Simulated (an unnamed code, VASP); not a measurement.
CaGaSiH: VASP beside the unnamed code

Contents of INCAR:

```
SYSTEM = CaGaSiH
ALGO = Fast
EDIFF = 1E-6
ENCUT = 520
ISIF = 2
ISMEAR = 0
LASPH = .True.
LCHARG = .False.
LREAL = .False.
LWAVE = .False.
NBANDS = 22
NELM = 60
PREC = Accurate
SIGMA = 0.03
```

KPOINTS

```
k-points
0
Gamma
  12 12 8
  0 0 0
```

Contents of POSCAR:

```
CaGaSiH
1.0
    4.0911015028      0.0000000000      0.0000000000
   -2.0455507514      3.5429978309      0.0000000000
    0.0000000000      0.0000000000      4.7628000000
Ca Ga Si H
1 1 1 1
Direct
    0.3333333333      0.6666666667      0.0000000000
    0.0000000000      0.0000000000      0.5568000000
    0.6666666667      0.3333333333      0.4337000000
    0.0000000000      0.0000000000      0.9250000000
```

Input for the unnamed code:

```yaml
crystal:
  lattice:
    - [4.0911015028, 0.0, 0.0]
    - [-2.0455507514, 3.5429978309, 0.0]
    - [0.0, 0.0, 4.7628]
  atoms:
    - { symbol: Ca, position: [0.3333333333, 0.6666666667, 0.0] }
    - { symbol: Ga, position: [0.0, 0.0, 0.5568] }
    - { symbol: Si, position: [0.6666666667, 0.3333333333, 0.4337] }
    - { symbol: H, position: [0.0, 0.0, 0.925] }
basis:
  ecutwfc: 420
kpoints:
  mp_grid: { grid: [12, 12, 8] }
hamiltonian:
  xc: lda
scf:
  occupations: { method: gaussian, width: 0.03 }
output:
  forces: true
  stress: true
  eigenvalues: true
```

Alike in both runs: task single point; functional LDA; k mesh 12 × 12 × 8; occupations gaussian, width 0.03 eV; no spin polarisation.

```csv
,VASP,unnamed code
version,VASP 6.6.1,unnamed code
potentials or method,"VASP PAW LDA potentials, release 64 (Ca_sv, Ga_d, Si, H)","scalar-relativistic, plane waves, PAW"
plane-wave cutoff (eV),520,420
valence electrons in the cell,28,28
```

```tsv
	VASP	unnamed code	unnamed code less VASP
gap on the k mesh at the Fermi level (eV)	0.11	0.11	0.000
least direct gap on the mesh (eV)	1.25	1.22	-0.023
pressure (GPa)	-4.3	-4.4	-0.12
largest component of the traceless stress (GPa)	0.45	0.50	+0.050
rms of the force components (eV/Å)	0.016	0.017	+0.0009
```

Atom by atom the forces differ by 0.003 eV/Å (rms over components).

A k mesh can miss the band edges. A hybrid or GW would open this gap; LDA tends to underestimate it.
